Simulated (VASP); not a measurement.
# Si15As (a cell with a defect) in VASP: a series of runs, part 2 of 2

VASP 6.6.1. The steps go on from the part before.

## (4) Single point, PBE

Input file INCAR:

```
SYSTEM = Si15As
PREC     = Accurate       ! precision mode
ENCUT    = 400            ! plane-wave cutoff, eV
EDIFF    = 1E-6           ! SCF threshold, eV
ISMEAR   = 0              ! smearing method
SIGMA    = 0.01           ! smearing width, eV
LREAL    = Auto         
LASPH    = .TRUE.         ! aspherical terms in the spheres
NELM     = 120            ! most SCF steps
ALGO     = Normal         ! electronic algorithm
ISIF     = 2              ! what is computed and relaxed
LWAVE    = .FALSE.        ! write WAVECAR
LCHARG   = .TRUE.         ! write CHGCAR
GGA      = PE             ! functional
LELF     = .TRUE.         ! ELF
LVHAR    = .TRUE.       
NBANDS   = 87             ! bands
GGA_COMPAT= .FALSE.
```

Input file KPOINTS:

```
Automatic mesh
0
Gamma
  1 1 1
  0.25 0.25 0.25
```

Input file POSCAR:

```
Si15As
1.0
   -5.4697269702      5.4697269702      5.4697269702
    5.4697269702     -5.4697269702      5.4697269702
    5.4697269702      5.4697269702     -5.4697269702
Si As
30 2
Direct
   -0.0013468867      0.0011965467      0.2494957742
   -0.0012072666      0.2509482033      0.0000133756
   -0.0053374677      0.5001324239      0.7509259440
   -0.0053076482      0.7522020545      0.4987526693
    0.2511707317      0.0006644655     -0.0005911657
    0.2479953576      0.2504582274      0.7481552450
    0.2480287859      0.7494259433      0.2491847880
    0.4976289426     -0.0009898133      0.7483763844
    0.5078139722      0.2443277501      0.4988289207
    0.5078895359      0.5001698309      0.2428991408
    0.4976252358      0.7497237570     -0.0022881170
    0.7506349020     -0.0003298959      0.4988873865
    0.7424251500      0.2478644810      0.2465100688
    0.7506097227      0.5001280206     -0.0016999059
    0.7638935917      0.7561718888      0.7548257624
   -0.0027690494      0.0006266993      0.4988042875
   -0.0159572565      0.2441797840      0.2429030441
   -0.0027613291      0.5001746531     -0.0006982896
    0.0053979847      0.7523575932      0.7510113616
    0.2502372994      0.0012696516      0.2492836034
    0.2502894165      0.2505558239      0.0000098771
    0.2400105112      0.5000832245      0.7548909887
    0.2400402455      0.7559889675      0.4987716667
    0.4966523727     -0.0004655768     -0.0018048021
    0.4998549712      0.2508448659      0.7484242042
    0.4999013674      0.7497667233      0.2495349512
    0.7492446538     -0.0008752021      0.7482292983
    0.7530942117      0.2479975111      0.4987570501
    0.7531094165      0.5000727153      0.2465719740
    0.7491336933      0.7493999075     -0.0023160408
    0.2303559776      0.5000561366      0.4989197656
    0.5174279690      0.5003100167      0.4988637965
```

Potentials or basis: VASP PAW PBE potentials, release 64 (Si, As).

Run with:

```bash
cat potpaw_PBE.64/Si/POTCAR potpaw_PBE.64/As/POTCAR > POTCAR
mpirun -np 1 vasp_std > vasp.out
```

OUTCAR:

```text
SYSTEM = Si15As
   PREC = Accurate
   ENCUT = 400
   EDIFF = 1E-6
   ISMEAR = 0
   LREAL = Auto
   LASPH = .TRUE.
   NELM = 120
   ISIF = 2
   GGA = PE

 ion  position               nearest neighbor table
   1  0.999  0.001  0.249-  16 2.37  17 2.37  30 2.38  20 2.38
   2  0.999  0.251  0.000-  18 2.37  17 2.37  27 2.38  21 2.38
   3  0.995  0.500  0.751-  22 2.31  18 2.34  19 2.36  28 2.36
   4  0.995  0.752  0.499-  23 2.31  16 2.35  29 2.36  19 2.36
   5  0.251  0.001  0.999-  24 2.33  19 2.34  20 2.37  21 2.37
   6  0.248  0.250  0.748-  16 2.37  22 2.37  21 2.38  25 2.38
[... 24 lines left out ...]
  31  0.230  0.500  0.499-  17 2.40  22 2.40  23 2.40  32 2.72
  32  0.517  0.500  0.499-  10 2.40  15 2.40   9 2.40  31 2.72

  LATTYP: Found a body centered cubic cell.
 ALAT       =    10.9394539404

  Lattice vectors:

 A1 = (  -5.4697269702,   5.4697269702,   5.4697269702)
 A2 = (   5.4697269702,  -5.4697269702,   5.4697269702)
 A3 = (   5.4697269702,   5.4697269702,  -5.4697269702)

Analysis of symmetry for initial positions (statically):
=====================================================================
 Subroutine PRICEL returns:
 Original cell was already a primitive cell.

 Routine SETGRP: Setting up the symmetry group for a
 body centered cubic supercell.

 Subroutine GETGRP returns: Found  1 space group operations
 (whereof  1 operations were pure point group operations)
 out of a pool of 48 trial point group operations.

The static configuration has the point symmetry C_1 .

Analysis of symmetry for dynamics (positions and initial velocities):
=====================================================================
 Subroutine PRICEL returns:
 Original cell was already a primitive cell.

 Routine SETGRP: Setting up the symmetry group for a
 body centered cubic supercell.

 Subroutine GETGRP returns: Found  1 space group operations
 (whereof  1 operations were pure point group operations)
 out of a pool of 48 trial point group operations.

The dynamic configuration has the point symmetry C_1 .

 Subroutine INISYM returns: Found  1 space group operations
 (whereof  1 operations are pure point group operations),
 and found     1 'primitive' translations

----------------------------------------------------------------------------------------

                                     Primitive cell

  volume of cell :     654.5713

  direct lattice vectors                    reciprocal lattice vectors
    -5.469726970  5.469726970  5.469726970     0.000000000  0.091412241  0.091412241
     5.469726970 -5.469726970  5.469726970     0.091412241  0.000000000  0.091412241
     5.469726970  5.469726970 -5.469726970     0.091412241  0.091412241  0.000000000

  length of vectors
     9.473845016  9.473845016  9.473845016     0.129276431  0.129276431  0.129276431

  position of ions in fractional coordinates (direct lattice)
     0.998653113  0.001196547  0.249495774
     0.998792733  0.250948203  0.000013376
     0.994662532  0.500132424  0.750925944
     0.994692352  0.752202055  0.498752669
     0.251170732  0.000664466  0.999408834
     0.247995358  0.250458227  0.748155245
[... 24 lines left out ...]
     0.230355978  0.500056137  0.498919766
     0.517427969  0.500310017  0.498863796

  ion indices of the primitive-cell ions
   primitive index   ion index
                 1           1
                 2           2
                 3           3
                 4           4
                 5           5
                 6           6
[... 24 lines left out ...]
                31          31
                32          32

----------------------------------------------------------------------------------------

 KPOINTS: Automatic mesh

Automatic generation of k-mesh.
 Grid dimensions read from file:
 generate k-points for:    1    1    1

 Generating k-lattice:

  Cartesian coordinates                     Fractional coordinates (reciprocal lattice)
     0.000000000  0.091412241  0.091412241     1.000000000  0.000000000  0.000000000
     0.091412241  0.000000000  0.091412241     0.000000000  1.000000000  0.000000000
     0.091412241  0.091412241  0.000000000     0.000000000  0.000000000  1.000000000

  Length of vectors
     0.129276431  0.129276431  0.129276431

  Shift w.r.t. Gamma in fractional coordinates (k-lattice)
     0.250000000  0.250000000  0.250000000

 Subroutine IBZKPT returns following result:
 ===========================================

 Found      1 irreducible k-points:

 Following reciprocal coordinates:
            Coordinates               Weight
  0.250000  0.250000  0.250000      2.000000
   k-points           NKPTS =      1   k-points in BZ     NKDIM =      1   number of bands    NBANDS=     87
   number of dos      NEDOS =    301   number of ions     NIONS =     32
   total plane-waves  NPLWV = 262144
   dimension x,y,z NGX =    64 NGY =   64 NGZ =   64
   dimension x,y,z NGXF=   128 NGYF=  128 NGZF=  128
   ions per type =              30   2
   NGX,Y,Z   is equivalent  to a cutoff of  11.23, 11.23, 11.23 a.u.
   NGXF,Y,Z  is equivalent  to a cutoff of  22.46, 22.46, 22.46 a.u.
 SYSTEM =  Si15As
   PREC   = accura    normal or accurate (medium, high low for compatibility)
   ISTART =      0    job   : 0-new  1-cont  2-samecut
   ICHARG =      2    charge: 1-file 2-atom 10-const
   ISPIN  =      1    spin polarized calculation?
   LNONCOLLINEAR =      F non collinear calculations
   LSORBIT =      F    spin-orbit coupling
   LASPH  =      T    aspherical Exc in radial PAW
   ENCUT  =  400.0 eV  29.40 Ry    5.42 a.u.  15.45 15.45 15.45*2*pi/ulx,y,z
   NELM   =    120;   NELMIN=  2; NELMDL= -5     # of ELM steps
   EDIFF  = 0.1E-05   stopping-criterion for ELM
   LREAL  =      T    real-space projection
   EDIFFG = 0.1E-04   stopping-criterion for IOM
   NSW    =      0    number of steps for IOM
   IBRION =     -1    ionic relax: 0-MD 1-quasi-New 2-CG
   NFREE  =      0    steps in history (QN), initial steepest desc. (CG)
   ISIF   =      2    stress and relaxation
   ISYM   =      2    0-nonsym 1-usesym 2-fastsym
   POTIM  = 0.5000    time-step for ionic-motion
   TEBEG  =    0.0;   TEEND  =   0.0 temperature during run
   PSTRESS=    0.0 pullay stress
   NELECT =     130.0000    total number of electrons
   NUPDOWN=      -1.0000    fix difference up-down
   EMIN   =  10.00;   EMAX   =-10.00  energy-range for DOS
   EFERMI =   0.00;   METHOD = LEGACY
   ISMEAR =     0;   SIGMA  =   0.01  broadening in eV -4-tet -1-fermi 0-gaus
   EFERMI_NEDOS =   21; number of points for ismear=-14 and -15
   IALGO  =     38    algorithm
   IMIX   =      4    mixing-type and parameters
     AMIX     =   0.40;   BMIX     =  1.00
     AMIX_MAG =   1.60;   BMIX_MAG =  1.00
  volume/ion in A,a.u.               =      20.46       138.04
  Fermi-wavevector in a.u.,A,eV,Ry     =   0.955147  1.804966 12.412679  0.912306
  Thomas-Fermi vector in A             =   2.083958
   LORBIT       =      0    0 simple, 1 ext, 2 COOP (PROOUT), +10 PAW based schemes
   GGA     = PE    functional components
   LHFCALC =     F    Hartree Fock is set to
   AEXX    =    0.0000 exact exchange contribution
   IVDW    =     0    specifies the selected vdW correction
   LEPSILON=     F    determine dielectric tensor
   LRPA    =     F    only Hartree local field effects (RPA)
 non-spin polarized calculation
 Gauss-broadening in eV      SIGMA  =   0.01
  energy-cutoff  :      400.00
  volume of cell :      654.57
 maximum number of plane-waves:     11872
 NGX is ok and might be reduce to    64
   NGX = 31   NGY = 31   NGZ = 31

 number of electron     129.9999992 magnetization

 Free energy of the ion-electron system (eV)
  ---------------------------------------------------
  ext. energy  EPLUGINS =         0.00000000
  ---------------------------------------------------
  free energy    TOTEN  =      -168.59341233 eV

  energy without entropy =     -168.59341233  energy(sigma->0) =     -168.59341233

 E-fermi :   6.2251     XC(G=0):  -9.3486

 val. band max:        6.1516853255   @ k =   0.2500   0.2500   0.2500
 cond. band min:       6.7620051753   @ k =   0.2500   0.2500   0.2500
 fundamental gap:      0.6103198498
 Fermi energy:         6.2250668265

 k-point     1 :       0.2500    0.2500    0.2500
  band No.  band energies     occupation
      1      -6.6925      2.00000
      2      -5.9964      2.00000
      3      -5.4749      2.00000
      4      -5.4741      2.00000
      5      -4.8898      2.00000
      6      -4.4491      2.00000
[... 69 lines left out ...]
     76       7.2515      0.00000
     77       7.3030      0.00000
 [bands above 77 left out]

------------------------ aborting loop because EDIFF is reached ----------------------------------------

  FORCE on cell =-STRESS in cart. coord.  units (eV):
  Direction    XX          YY          ZZ          XY          YZ          ZX
  --------------------------------------------------------------------------------------
  -------------------------------------------------------------------------------------
  Total        6.2276655      6.2277078      6.2568135     -4.4290895      4.4681990     -4.4665139
  in kB       15.2432974     15.2434009     15.3146423    -10.8409690     10.9366964    -10.9325717
  external PRESSURE =      15.2671135 kB  Pullay stress =       0.0000000 kB

 VOLUME and BASIS-vectors are now :
 -----------------------------------------------------------------------------
  energy-cutoff  :      400.00
  volume of cell :      654.57
      direct lattice vectors                 reciprocal lattice vectors
    -5.469726970  5.469726970  5.469726970     0.000000000  0.091412241  0.091412241
     5.469726970 -5.469726970  5.469726970     0.091412241  0.000000000  0.091412241
     5.469726970  5.469726970 -5.469726970     0.091412241  0.091412241  0.000000000

 POSITION                                       TOTAL-FORCE (eV/Angst)
 -----------------------------------------------------------------------------------
     -4.09114      6.82049      4.10423         0.003084      0.007345      0.009779
     -4.09043      4.09058      6.83567         0.002446      0.008243      0.005182
      1.40242      6.81230      4.06876        -0.001087      0.005239      0.002145
      1.40169      4.05440      6.82699         0.000187      0.001987      0.007199
      4.09629      6.83669     -4.08902        -0.002706      0.002474      0.004990
      4.10568      4.07873     -1.36580        -0.006406     -0.001357      0.009806
[... 24 lines left out ...]
      4.20414      1.25377      1.26620         0.006689     -0.008998     -0.008416
      2.63502      2.82228      2.83810        -0.007051      0.012738      0.007032
 -----------------------------------------------------------------------------------
    total drift:                               -0.000869     -0.001363      0.004892

  FREE ENERGIE OF THE ION-ELECTRON SYSTEM (eV)
  ---------------------------------------------------
  free  energy   TOTEN  =      -168.5934123332 eV

  energy  without entropy=     -168.5934123332  energy(sigma->0) =     -168.59341233
```

It took 2.1 min on 1 thread of Intel Xeon 8481C, shared host; peak memory 0.53 GiB.

Results:

```yaml
Free_energy: -168.5934 eV
Pressure: 1.5 GPa
Largest_force: 0.047 eV/Å
Band_gap_on_the_k_mesh: 0.61 eV
```

Forces in eV/Å, atoms in the order of the input:
```
Si   0.003  0.007  0.010
Si   0.002  0.008  0.005
Si  -0.001  0.005  0.002
Si   0.000  0.002  0.007
Si  -0.003  0.002  0.005
Si  -0.006 -0.001  0.010
Si  -0.006  0.009 -0.003
Si  -0.008  0.005 -0.003
Si  -0.024  0.025 -0.032
Si  -0.022 -0.034  0.022
Si  -0.008 -0.001  0.006
Si  -0.006  0.003  0.005
Si  -0.001  0.005  0.004
Si  -0.006  0.002  0.006
Si   0.030  0.023  0.022
Si   0.004 -0.002 -0.006
Si  -0.031 -0.023 -0.021
Si   0.004 -0.002 -0.005
Si   0.003 -0.005 -0.004
Si   0.007 -0.007  0.004
Si   0.007  0.001 -0.005
Si   0.022  0.028 -0.023
Si   0.024 -0.023  0.030
Si   0.003 -0.002 -0.004
Si   0.006 -0.010  0.002
Si   0.007  0.001 -0.009
Si  -0.004 -0.009 -0.008
Si   0.002 -0.003 -0.007
Si   0.004  0.001 -0.003
Si  -0.001 -0.009 -0.007
As   0.007 -0.009 -0.008
As  -0.007  0.013  0.007
```

Caveat: the k points lie up to 0.81 Å⁻¹ apart, too coarse for converged energies, forces and pressures.
